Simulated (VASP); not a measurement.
# KYO3 (Pm-3m) in VASP: single point with PBEsol

Aim: the single point of KYO3 with PBEsol.

Everything below comes from runs of VASP 6.6.1. Logs are shortened: lines on timing, memory, paths and dates and some standing lists are left out, and cuts for length are marked.

**1. The cell of the first run**

Symmetry: Pm-3m, No. 221, cubic system. The conventional cell has a = 4.349 Å, b = 4.349 Å, c = 4.349 Å, α = 90.00°, β = 90.00°, γ = 90.00°. Within 4.0 Å of K (site symmetry m-3m) lie 12 O at 3.07 Å and 8 Y at 3.77 Å. Within 2.9 Å of Y (site symmetry m-3m) lie 6 O at 2.17 Å. Within 2.9 Å of O (site symmetry 4/mmm) lie 2 Y at 2.17 Å.

**2. Single point, PBEsol**

INCAR reads:

```
  PREC = Accurate
  ENCUT = 600
  EDIFF = 1E-6
  ISMEAR = 0
  SIGMA = 0.1
  LREAL = F
  LASPH = T
  NELM = 120
  ALGO = Normal
  ISIF = 2
  LWAVE = F
  LCHARG = T
  GGA = PS
  LELF = T
  LVHAR = T
  NBANDS = 27
  GGA_COMPAT = F
```

KPOINTS reads:

```
regular mesh
0
Gamma
  5 5 5
```

POSCAR reads:

```
KYO3
1.0
    4.3486567128      0.0000000000      0.0000000000
    0.0000000000      4.3486567128      0.0000000000
    0.0000000000      0.0000000000      4.3486567128
K Y O
1 1 3
Direct
    0.0000000000      0.0000000000      0.0000000000
    0.5000000000      0.5000000000      0.5000000000
    0.5000000000      0.5000000000      0.0000000000
    0.5000000000      0.0000000000      0.5000000000
    0.0000000000      0.5000000000      0.5000000000
```

Potentials or basis: VASP PAW PBE potentials, release 64 (K_sv, Y_sv, O).

Run with:

```bash
cat potpaw_PBE.64/K_sv/POTCAR potpaw_PBE.64/Y_sv/POTCAR potpaw_PBE.64/O/POTCAR > POTCAR
mpirun -np 1 vasp_std > vasp.out
```

OUTCAR:

```text
PREC = Accurate
   ENCUT = 600
   EDIFF = 1E-6
   ISMEAR = 0
   LREAL = F
   LASPH = T
   NELM = 120
   ISIF = 2
   GGA = PS

 ion  position               nearest neighbor table
   1  0.000  0.000  0.000-   2 3.77   2 3.77   2 3.77   2 3.77   2 3.77   2 3.77   2 3.77   2 3.77

   2  0.500  0.500  0.500-   3 2.17   4 2.17   5 2.17   3 2.17   4 2.17   5 2.17   1 3.77   1 3.77
                             1 3.77   1 3.77   1 3.77   1 3.77   1 3.77   1 3.77
   3  0.500  0.500  0.000-   2 2.17   2 2.17
   4  0.500  0.000  0.500-   2 2.17   2 2.17
   5  0.000  0.500  0.500-   2 2.17   2 2.17

  LATTYP: Found a simple cubic cell.
 ALAT       =     4.3486567128

  Lattice vectors:

 A1 = (   4.3486567128,   0.0000000000,   0.0000000000)
 A2 = (   0.0000000000,   4.3486567128,   0.0000000000)
 A3 = (   0.0000000000,   0.0000000000,   4.3486567128)

Analysis of symmetry for initial positions (statically):
=====================================================================
 Subroutine PRICEL returns:
 Original cell was already a primitive cell.

 Routine SETGRP: Setting up the symmetry group for a
 simple cubic supercell.

 Subroutine GETGRP returns: Found 48 space group operations
 (whereof 48 operations were pure point group operations)
 out of a pool of 48 trial point group operations.

The static configuration has the point symmetry O_h .

Analysis of symmetry for dynamics (positions and initial velocities):
=====================================================================
 Subroutine PRICEL returns:
 Original cell was already a primitive cell.

 Routine SETGRP: Setting up the symmetry group for a
 simple cubic supercell.

 Subroutine GETGRP returns: Found 48 space group operations
 (whereof 48 operations were pure point group operations)
 out of a pool of 48 trial point group operations.

The dynamic configuration has the point symmetry O_h .

 Subroutine INISYM returns: Found 48 space group operations
 (whereof 48 operations are pure point group operations),
 and found     1 'primitive' translations

----------------------------------------------------------------------------------------

                                     Primitive cell

  volume of cell :      82.2366

  direct lattice vectors                    reciprocal lattice vectors
     4.348656713  0.000000000  0.000000000     0.229956068  0.000000000  0.000000000
     0.000000000  4.348656713  0.000000000     0.000000000  0.229956068  0.000000000
     0.000000000  0.000000000  4.348656713     0.000000000  0.000000000  0.229956068

  length of vectors
     4.348656713  4.348656713  4.348656713     0.229956068  0.229956068  0.229956068

  position of ions in fractional coordinates (direct lattice)
     0.000000000  0.000000000  0.000000000
     0.500000000  0.500000000  0.500000000
     0.500000000  0.500000000  0.000000000
     0.500000000  0.000000000  0.500000000
     0.000000000  0.500000000  0.500000000

  ion indices of the primitive-cell ions
   primitive index   ion index
                 1           1
                 2           2
                 3           3
                 4           4
                 5           5

----------------------------------------------------------------------------------------

 KPOINTS: regular mesh

Automatic generation of k-mesh.
 Grid dimensions read from file:
 generate k-points for:    5    5    5

 Generating k-lattice:

  Cartesian coordinates                     Fractional coordinates (reciprocal lattice)
     0.045991214  0.000000000  0.000000000     0.200000000  0.000000000  0.000000000
     0.000000000  0.045991214  0.000000000     0.000000000  0.200000000  0.000000000
     0.000000000  0.000000000  0.045991214     0.000000000  0.000000000  0.200000000

  Length of vectors
     0.045991214  0.045991214  0.045991214

  Shift w.r.t. Gamma in fractional coordinates (k-lattice)
     0.000000000  0.000000000  0.000000000

 Subroutine IBZKPT returns following result:
 ===========================================

 Found     10 irreducible k-points:

 Following reciprocal coordinates:
            Coordinates               Weight
  0.000000  0.000000  0.000000      1.000000
  0.200000  0.000000  0.000000      6.000000
  0.400000  0.000000  0.000000      6.000000
  0.200000  0.200000  0.000000     12.000000
  0.400000  0.200000  0.000000     24.000000
  0.400000  0.400000  0.000000     12.000000
  0.200000  0.200000  0.200000      8.000000
  0.400000  0.200000  0.200000     24.000000
  0.400000  0.400000  0.200000     24.000000
  0.400000  0.400000  0.400000      8.000000
   k-points           NKPTS =     10   k-points in BZ     NKDIM =     10   number of bands    NBANDS=     27
   number of dos      NEDOS =    301   number of ions     NIONS =      5
   total plane-waves  NPLWV =  46656
   dimension x,y,z NGX =    36 NGY =   36 NGZ =   36
   dimension x,y,z NGXF=    72 NGYF=   72 NGZF=   72
   ions per type =               1   1   3
   NGX,Y,Z   is equivalent  to a cutoff of  13.76, 13.76, 13.76 a.u.
   NGXF,Y,Z  is equivalent  to a cutoff of  27.53, 27.53, 27.53 a.u.
 SYSTEM =  unknown system
   PREC   = accura    normal or accurate (medium, high low for compatibility)
   ISTART =      0    job   : 0-new  1-cont  2-samecut
   ICHARG =      2    charge: 1-file 2-atom 10-const
   ISPIN  =      1    spin polarized calculation?
   LNONCOLLINEAR =      F non collinear calculations
   LSORBIT =      F    spin-orbit coupling
   LASPH  =      T    aspherical Exc in radial PAW
   ENCUT  =  600.0 eV  44.10 Ry    6.64 a.u.   8.69  8.69  8.69*2*pi/ulx,y,z
   NELM   =    120;   NELMIN=  2; NELMDL= -5     # of ELM steps
   EDIFF  = 0.1E-05   stopping-criterion for ELM
   LREAL  =      F    real-space projection
   EDIFFG = 0.1E-04   stopping-criterion for IOM
   NSW    =      0    number of steps for IOM
   IBRION =     -1    ionic relax: 0-MD 1-quasi-New 2-CG
   NFREE  =      0    steps in history (QN), initial steepest desc. (CG)
   ISIF   =      2    stress and relaxation
   ISYM   =      2    0-nonsym 1-usesym 2-fastsym
   POTIM  = 0.5000    time-step for ionic-motion
   TEBEG  =    0.0;   TEEND  =   0.0 temperature during run
   PSTRESS=    0.0 pullay stress
   NELECT =      38.0000    total number of electrons
   NUPDOWN=      -1.0000    fix difference up-down
   EMIN   =  10.00;   EMAX   =-10.00  energy-range for DOS
   EFERMI =   0.00;   METHOD = LEGACY
   ISMEAR =     0;   SIGMA  =   0.10  broadening in eV -4-tet -1-fermi 0-gaus
   EFERMI_NEDOS =   21; number of points for ismear=-14 and -15
   IALGO  =     38    algorithm
   IMIX   =      4    mixing-type and parameters
     AMIX     =   0.40;   BMIX     =  1.00
     AMIX_MAG =   1.60;   BMIX_MAG =  1.00
  volume/ion in A,a.u.               =      16.45       110.99
  Fermi-wavevector in a.u.,A,eV,Ry     =   1.265652  2.391735 21.794825  1.601874
  Thomas-Fermi vector in A             =   2.398894
   LORBIT       =      0    0 simple, 1 ext, 2 COOP (PROOUT), +10 PAW based schemes
   GGA     = PS    functional components
   LHFCALC =     F    Hartree Fock is set to
   AEXX    =    0.0000 exact exchange contribution
   IVDW    =     0    specifies the selected vdW correction
   LEPSILON=     F    determine dielectric tensor
   LRPA    =     F    only Hartree local field effects (RPA)
 non-spin polarized calculation
 Gauss-broadening in eV      SIGMA  =   0.10
  energy-cutoff  :      600.00
  volume of cell :       82.24
 maximum number of plane-waves:      2777
 NGX is ok and might be reduce to    36
   NGX = 17   NGY = 17   NGZ = 17

 number of electron      37.9999989 magnetization

 Free energy of the ion-electron system (eV)
  ---------------------------------------------------
  ext. energy  EPLUGINS =         0.00000000
  ---------------------------------------------------
  free energy    TOTEN  =       -32.70879610 eV

  energy without entropy =      -32.66617834  energy(sigma->0) =      -32.68748722

 E-fermi :  -0.7010     XC(G=0):  -9.6632

 val. band max:       -0.7355907740   @ k =   0.4000   0.4000   0.0000
 cond. band min:      -0.6777195041   @ k =   0.4000   0.2000   0.0000
 fundamental gap:      0.0578712699
 Fermi energy:        -0.7009851641

 k-point     1 :       0.0000    0.0000    0.0000
  band No.  band energies     occupation
      1     -39.1085      2.00000
      2     -27.7735      2.00000
      3     -19.4464      2.00000
      4     -19.4464      2.00000
      5     -19.4464      2.00000
      6     -16.3430      2.00000
[... 19 lines left out ...]
     26       7.3847      0.00000
     27       9.6655      0.00000

 k-point     2 :       0.2000    0.0000    0.0000
  band No.  band energies     occupation
      1     -39.1062      2.00000
      2     -27.7718      2.00000
      3     -19.7729      2.00000
      4     -19.4426      2.00000
      5     -19.4426      2.00000
      6     -16.2976      2.00000
[... 19 lines left out ...]
     26       7.7398      0.00000
     27       9.6386      0.00000

 k-point     3 :       0.4000    0.0000    0.0000
  band No.  band energies     occupation
      1     -39.1026      2.00000
      2     -27.7690      2.00000
      3     -20.1730      2.00000
      4     -19.4365      2.00000
      5     -19.4365      2.00000
      6     -16.3121      2.00000
[... 19 lines left out ...]
     26       8.4022      0.00000
     27       9.5386      0.00000

 k-point     4 :       0.2000    0.2000    0.0000
  band No.  band energies     occupation
      1     -39.1040      2.00000
      2     -27.7700      2.00000
      3     -19.7717      2.00000
      4     -19.7688      2.00000
      5     -19.4389      2.00000
      6     -16.2244      2.00000
[... 19 lines left out ...]
     26       8.0826      0.00000
     27       9.9768      0.00000

 k-point     5 :       0.4000    0.2000    0.0000
  band No.  band energies     occupation
      1     -39.1004      2.00000
      2     -27.7671      2.00000
      3     -20.1714      2.00000
      4     -19.7660      2.00000
      5     -19.4329      2.00000
      6     -16.2201      2.00000
[... 19 lines left out ...]
     26       8.7033      0.00000
     27       9.7987      0.00000

 k-point     6 :       0.4000    0.4000    0.0000
  band No.  band energies     occupation
      1     -39.0968      2.00000
      2     -27.7640      2.00000
      3     -20.1692      2.00000
      4     -20.1686      2.00000
      5     -19.4272      2.00000
      6     -16.1983      2.00000
[... 19 lines left out ...]
     26       9.4260      0.00000
     27       9.5876      0.00000

 k-point     7 :       0.2000    0.2000    0.2000
  band No.  band energies     occupation
      1     -39.1018      2.00000
      2     -27.7682      2.00000
      3     -19.7722      2.00000
      4     -19.7644      2.00000
      5     -19.7644      2.00000
      6     -15.7290      2.00000
[... 19 lines left out ...]
     26       8.3679      0.00000
     27       9.9769      0.00000

 k-point     8 :       0.4000    0.2000    0.2000
  band No.  band energies     occupation
      1     -39.0982      2.00000
      2     -27.7653      2.00000
      3     -20.1686      2.00000
      4     -19.7662      2.00000
      5     -19.7573      2.00000
      6     -15.6862      2.00000
[... 19 lines left out ...]
     26       8.9152      0.00000
     27       9.6714      0.00000

 k-point     9 :       0.4000    0.4000    0.2000
  band No.  band energies     occupation
      1     -39.0946      2.00000
      2     -27.7623      2.00000
      3     -20.1647      2.00000
      4     -20.1634      2.00000
      5     -19.7549      2.00000
      6     -15.6152      2.00000
[... 19 lines left out ...]
     26       9.2511      0.00000
     27       9.7158      0.00000

 k-point    10 :       0.4000    0.4000    0.4000
  band No.  band energies     occupation
      1     -39.0910      2.00000
      2     -27.7597      2.00000
      3     -20.1585      2.00000
      4     -20.1551      2.00000
      5     -20.1551      2.00000
      6     -14.7659      2.00000
[... 19 lines left out ...]
     26       8.7716      0.00000
     27       9.8122      0.00000

------------------------ aborting loop because EDIFF is reached ----------------------------------------

  FORCE on cell =-STRESS in cart. coord.  units (eV):
  Direction    XX          YY          ZZ          XY          YZ          ZX
  --------------------------------------------------------------------------------------
  -------------------------------------------------------------------------------------
  Total        0.6259373      0.6259373      0.6259373      0.0000000     -0.0000000      0.0000000
  in kB       12.1948381     12.1948381     12.1948381      0.0000000     -0.0000000      0.0000000
  external PRESSURE =      12.1948381 kB  Pullay stress =       0.0000000 kB

 VOLUME and BASIS-vectors are now :
 -----------------------------------------------------------------------------
  energy-cutoff  :      600.00
  volume of cell :       82.24
      direct lattice vectors                 reciprocal lattice vectors
     4.348656713  0.000000000  0.000000000     0.229956068  0.000000000  0.000000000
     0.000000000  4.348656713  0.000000000     0.000000000  0.229956068  0.000000000
     0.000000000  0.000000000  4.348656713     0.000000000  0.000000000  0.229956068

 POSITION                                       TOTAL-FORCE (eV/Angst)
 -----------------------------------------------------------------------------------
      0.00000      0.00000      0.00000         0.000000      0.000000      0.000000
      2.17433      2.17433      2.17433         0.000000      0.000000      0.000000
      2.17433      2.17433      0.00000         0.000000      0.000000      0.000000
      2.17433      0.00000      2.17433         0.000000      0.000000      0.000000
      0.00000      2.17433      2.17433         0.000000      0.000000      0.000000
 -----------------------------------------------------------------------------------
    total drift:                                0.000000      0.000000      0.000000

  FREE ENERGIE OF THE ION-ELECTRON SYSTEM (eV)
  ---------------------------------------------------
  free  energy   TOTEN  =       -32.7087961044 eV

  energy  without entropy=      -32.6661783441  energy(sigma->0) =      -32.68748722
```

Run time: 37 s. Hardware: 1 thread of Intel Xeon 8481C, shared host; peak memory 0.23 GiB.

Results:

```yaml
Free_energy: -32.7088 eV
Pressure: 1.2 GPa
Band_gap_on_the_k_mesh: zero (bands 19 and 20 overlap by 0.35 eV)
```

Levels at points of the mesh, in eV from the Fermi level:
| k point | band 16 | band 17 | band 18 | band 19 | band 20 | band 21 | band 22 | band 23 |
| --- | --- | --- | --- | --- | --- | --- | --- | --- |
| (0.00, 0.00, 0.00) | -0.35 | -0.35 | 0.14 | 0.14 | 0.14 | 5.81 | 6.24 | 6.24 |

Caveat: the PAW data sets were made with another functional, which shifts forces and pressure a little.

The gap in the log of VASP goes by the Fermi energy; the results here count the filled bands.